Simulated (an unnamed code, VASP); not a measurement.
# NiO: VASP beside the unnamed code, part 3 of 3

Aim: how closely do two programs agree when they are given the same cell, functional and k mesh? The cell is taken from a series of runs on this material, whose earlier steps may have relaxed, scaled, displaced or heated it; both programs get it as it stands.

VASP 6.6.1 and the unnamed code.

So far. Step 7 (VASP: single point, PBEsol, DFT+U, pair 2): The run ends at a pressure of -6.63 GPa.

**9. The unnamed code: single point, PBEsol, DFT+U, pair 3**

Level of this step: the unnamed code beside VASP: Kohn-Sham DFT, plane waves, PBEsol, DFT+U (unnamed code).

A single point takes one fixed geometry, so differences don't come from the geometry; what else differs is listed under the comparison.

The cell is taken from a series of runs on this material, whose earlier steps may have relaxed, scaled, displaced or heated it; both programs get it as it stands.

input.yaml

```yaml
crystal:
  lattice:
    - [0.0, -2.085901641, -2.085901641]
    - [-4.171803282, 0.0, 0.0]
    - [2.085901641, 4.171803282, -2.085901641]
  atoms:
    - { symbol: Ni, position: [0.666666667, 0.666666667, 0.333333333], spin: 2.0 }
    - { symbol: Ni, position: [0.333333333, 0.333333333, 0.666666667], spin: 2.0 }
    - { symbol: Ni, position: [0.0, 0.0, 0.0], spin: -2.0 }
    - { symbol: O, position: [0.666666667, 0.166666667, 0.333333333] }
    - { symbol: O, position: [0.333333333, 0.833333333, 0.666666667] }
    - { symbol: O, position: [0.0, 0.5, 0.0] }
magnetization:
  spin_polarized: true
kpoints:
  mp_grid: { grid: [9, 9, 9] }
hamiltonian:
  xc: pbesol
  hubbard:
    sites:
      - { species: Ni, l: d, u_eff: 6.0 }
      - { site: 0, l: d, u_eff: 6.0, starting_ns: [{ spin: up, occupation_matrix: ni1_major }, { spin: down, occupation_matrix: ni1_minor }] }
      - { site: 1, l: d, u_eff: 6.0, starting_ns: [{ spin: up, occupation_matrix: ni1_major }, { spin: down, occupation_matrix: ni1_minor }] }
      - { site: 2, l: d, u_eff: 6.0, starting_ns: [{ spin: up, occupation_matrix: ni1_minor }, { spin: down, occupation_matrix: ni1_major }] }
    projectors: ortho-atomic
    occupation_matrices:
      ni1_major:
        matrix:
          - [0.998, 0.0, 0.0, 0.0, 0.0]
          - [0.0, 0.999, 0.0, 0.0, 0.0]
          - [0.0, 0.0, 0.999, 0.0, 0.0]
          - [0.0, 0.0, 0.0, 0.998, 0.0]
          - [0.0, 0.0, 0.0, 0.0, 0.999]
      ni1_minor:
        matrix:
          - [0.154, 0.0, 0.0, 0.0, 0.0]
          - [0.0, 0.997, 0.0, 0.0, 0.0]
          - [0.0, 0.0, 0.997, 0.0, 0.0]
          - [0.0, 0.0, 0.0, 0.154, 0.0]
          - [0.0, 0.0, 0.0, 0.0, 0.997]
scf:
  occupations: { method: fermi_dirac, width: 0.05 }
output:
  eigenvalues: true
```

Started as:

```
$ dft run input.yaml --threads 4 --pin off --max-ram 8192MiB --backend cpu --events-out ev --progress --plain --runs-dir out
```

Numbers of over 12 decimals in the logs are rounded to 6 here.

Log:

```text
[...]
Crystal: 6 atoms, lattice volume = 54.454 Å³
Basis set: ecut = 420 eV, 1045 PW (Γ)
Bands: 47, of which v1, the nominal top of the filled ones, is band 36 counted from 1 (35 counted from 0)
Symmetry: 8 space group operations
[...]
k-points: 125 of 729
[...]
Starting moments: Σ|m| = 6 μB on 3 of 6 sites
[...]
k-point 1 ↑: bands = [... 32 lower, 11.2600, 11.7023, 11.9299, 12.0580, 12.7686, 16.1600, 16.2908, 16.7339, ... 7 higher]
  k-point 2 ↑: bands = [... 32 lower, 11.2675, 11.5125, 11.9527, 12.0952, 12.8686, 16.1393, 16.7926, 17.0449, ... 7 higher]
  k-point 124 ↓: bands = [... 32 lower, 11.1674, 12.3879, 13.0148, 16.4472, 17.0921, 17.4096, 17.5915, 19.9262, ... 7 higher]
Occupation matrices written to <dir>
[key lines of the parts left out:]
SCF converged after 15 iterations
Magnetization: 2.0000 μB (37.0000 up, 35.0000 down)
Free energy (F): -19089.635036 eV
Fermi energy:    14.676761 eV
```

The job ended after 20 s (4 threads of Arm Neoverse V1, shared host; peak memory 0.78 GiB).

**10. VASP: single point, PBEsol, DFT+U, pair 3**

The same cell, functional, mesh and smearing now go to VASP, with its own data sets.

INCAR

```
SYSTEM = NiO
PREC = Accurate
ENCUT = 520
EDIFF = 1E-06
NELM = 200
ISMEAR = -1
SIGMA = 0.05
LREAL = .FALSE.
ALGO = Normal
GGA = PS
NBANDS = 35
ISPIN = 2
MAGMOM = 1.68 1.68 -1.66 0.07 0.07 0.08
LDAU = .TRUE.
LDAUTYPE = 2
LDAUL = 2 -1
LDAUU = 6 0
LDAUJ = 0 0
LDAUPRINT = 1
LASPH = .TRUE.
LMAXMIX = 4
LORBIT = 11
LWAVE = .FALSE.
LCHARG = .FALSE.
ISIF = 2
GGA_COMPAT = .FALSE.
KPAR = 2
```

POSCAR

```
NiO
1.0
    0.0000000000     -2.0859016410     -2.0859016410
   -4.1718032820      0.0000000000      0.0000000000
    2.0859016410      4.1718032820     -2.0859016410
Ni O
3 3
Direct
    0.6666666667      0.6666666667      0.3333333333
    0.3333333333      0.3333333333      0.6666666667
    0.0000000000      0.0000000000      0.0000000000
    0.6666666667      0.1666666667      0.3333333333
    0.3333333333      0.8333333333      0.6666666667
    0.0000000000      0.5000000000      0.0000000000
```

KPOINTS

```
Automatic mesh
0
Gamma
9 9 9
0 0 0
```

PAW data sets: Ni and O (PBE family, release 64).

Started as:

```
$ mpirun -np 2 vasp_std
```

Log:

```text
[banner, memory and clock lines left out]
running    2 mpi-ranks, on    1 nodes
[...]
[... a notice as in an earlier step ...]

 LDA part: xc-table for (Slater+PW92), standard interpolation
 POSCAR, INCAR and KPOINTS ok, starting setup
[...]
entering main loop
       N       E                     dE             d eps       ncg     rms          rms(c)
DAV:   1     0.452330374188E+03    0.45233E+03   -0.22006E+04 17748   0.182E+03
DAV:   2     0.299127045707E+02   -0.42242E+03   -0.38505E+03 17738   0.411E+02
DAV:   3    -0.298277914113E+02   -0.59740E+02   -0.56650E+02 19435   0.168E+02
DAV:   4    -0.317459829579E+02   -0.19182E+01   -0.19026E+01 20309   0.315E+01
[...]
DAV:  16    -0.331364941701E+02   -0.28504E-05   -0.22050E-06 15754   0.219E-02    0.759E-03
DAV:  17    -0.331364962555E+02   -0.20854E-05   -0.24968E-06 16107   0.252E-02    0.472E-03
DAV:  18    -0.331364968752E+02   -0.61971E-06   -0.18742E-06 14765   0.137E-02
   1 F= -.33136497E+02 E0= -.33136497E+02  d E =-.102493E-09  mag=     2.0000
```

From OUTCAR (step 10):

```text
  Total       -2.4773650     -2.6397164     -2.6397164      0.0000000      0.0267423      0.0000000
  in kB      -72.8899849    -77.6667484    -77.6667484      0.0000000      0.7868221      0.0000000
  external PRESSURE =     -76.0744939 kB  Pullay stress =       0.0000000 kB

 POSITION                                       TOTAL-FORCE (eV/Angst)
 -----------------------------------------------------------------------------------
     -2.08590     -0.00000     -2.08590        -0.000000      0.027041     -0.027041
      0.00000      2.08590     -2.08590        -0.000000     -0.027041      0.027041
      0.00000      0.00000      0.00000        -0.000000      0.000000      0.000000
     -0.00000     -0.00000     -2.08590         0.000000      0.027917     -0.027917
     -2.08590      2.08590     -2.08590        -0.000000     -0.027917      0.027917
     -2.08590      0.00000      0.00000         0.000000      0.000000      0.000000
 -----------------------------------------------------------------------------------
    total drift:                               -0.000000     -0.000000     -0.000000

  FREE ENERGIE OF THE ION-ELECTRON SYSTEM (eV)
  ---------------------------------------------------
  free  energy   TOTEN  =       -33.1364968752 eV

  energy  without entropy=      -33.1364968751  energy(sigma->0) =      -33.13649688

 magnetization (x)
# of ion       s       p       d       tot
------------------------------------------
    1        0.008   0.008   1.765   1.780
    2        0.008   0.008   1.765   1.780
    3       -0.005  -0.002  -1.749  -1.756
    4        0.006   0.054   0.000   0.060
    5        0.006   0.054   0.000   0.060
    6        0.007   0.059   0.000   0.066
--------------------------------------------------
tot          0.030   0.182   1.781   1.992

[... 2 parts as in an earlier step ...]

[... 1 further part left out ...]
[key lines of the parts left out:]
E-fermi :   7.5385
```

The run ends at a pressure of -7.61 GPa, with forces up to 0.039 eV/Å.

**11. Differences**

What differs besides the data sets and the points named for the pairs above, as far as they apply: the data sets hold 72 valence electrons in the unnamed code (on its default PAW (the set named soft_2) files) and 48 in VASP. Total energies have different zeros and are not compared.

Both answers:

```csv
quantity,unnamed code,VASP,difference
gap on the k mesh (eV),2.326,2.688,-0.363
total moment (μB),2.00,2.00,0.00
moment on Ni1 (μB),1.68,1.78,-0.10
moment on Ni2 (μB),1.68,1.78,-0.10
moment on Ni3 (μB),-1.66,-1.76,+0.09
moment on O6 (μB),0.08,0.07,+0.01
moment on O4 (μB),0.07,0.06,+0.01
moment on O5 (μB),0.07,0.06,+0.01
```

A gap on the mesh is an upper bound, since the band edges may lie between its points.

**12. Summary of results**

| Item | Value |
| --- | --- |
| difference in gap on the k mesh (single point, PBE, DFT+U) | -0.35 eV |
| difference in total moment (single point, PBEsol, DFT+U, pair 2) | 0 μB |
| difference in gap on the k mesh (single point, PBEsol, DFT+U, pair 3) | -0.36 eV |

**Reading.** The difference in gap on the k mesh is -0.36 eV (single point, PBEsol, DFT+U, pair 3). The data sets hold unlike numbers of valence electrons (72 in the unnamed code and 48 in VASP), so part of the differences may come from the potentials. Single point, PBE, DFT+U, VASP with the data sets Ni_sv_GW and O: the difference in gap on the k mesh goes from -0.35 to -0.10 eV. What causes the difference of the single point, PBEsol, DFT+U, pair 3 pair stays open here. Pairs 2 and 3 hold one cell, so they aren't independent. How closely two codes agree says nothing of how well the functional describes the real material.

[Lines on the potential files, build, host, timing and source positions are cut from VASP's logs without a mark.]

[Logs are printed without paths, hosts, clocks, repeated set-up lines and the standing remarks that a program may print on its own settings, such as how far it seeks lower states.]

[Hosts, paths, dates, database ids (printed as entryN), source tags and the programs' standing remarks are cut or masked in the printed files.]

[VASP runs that did not converge can be left out without a line of their own.]
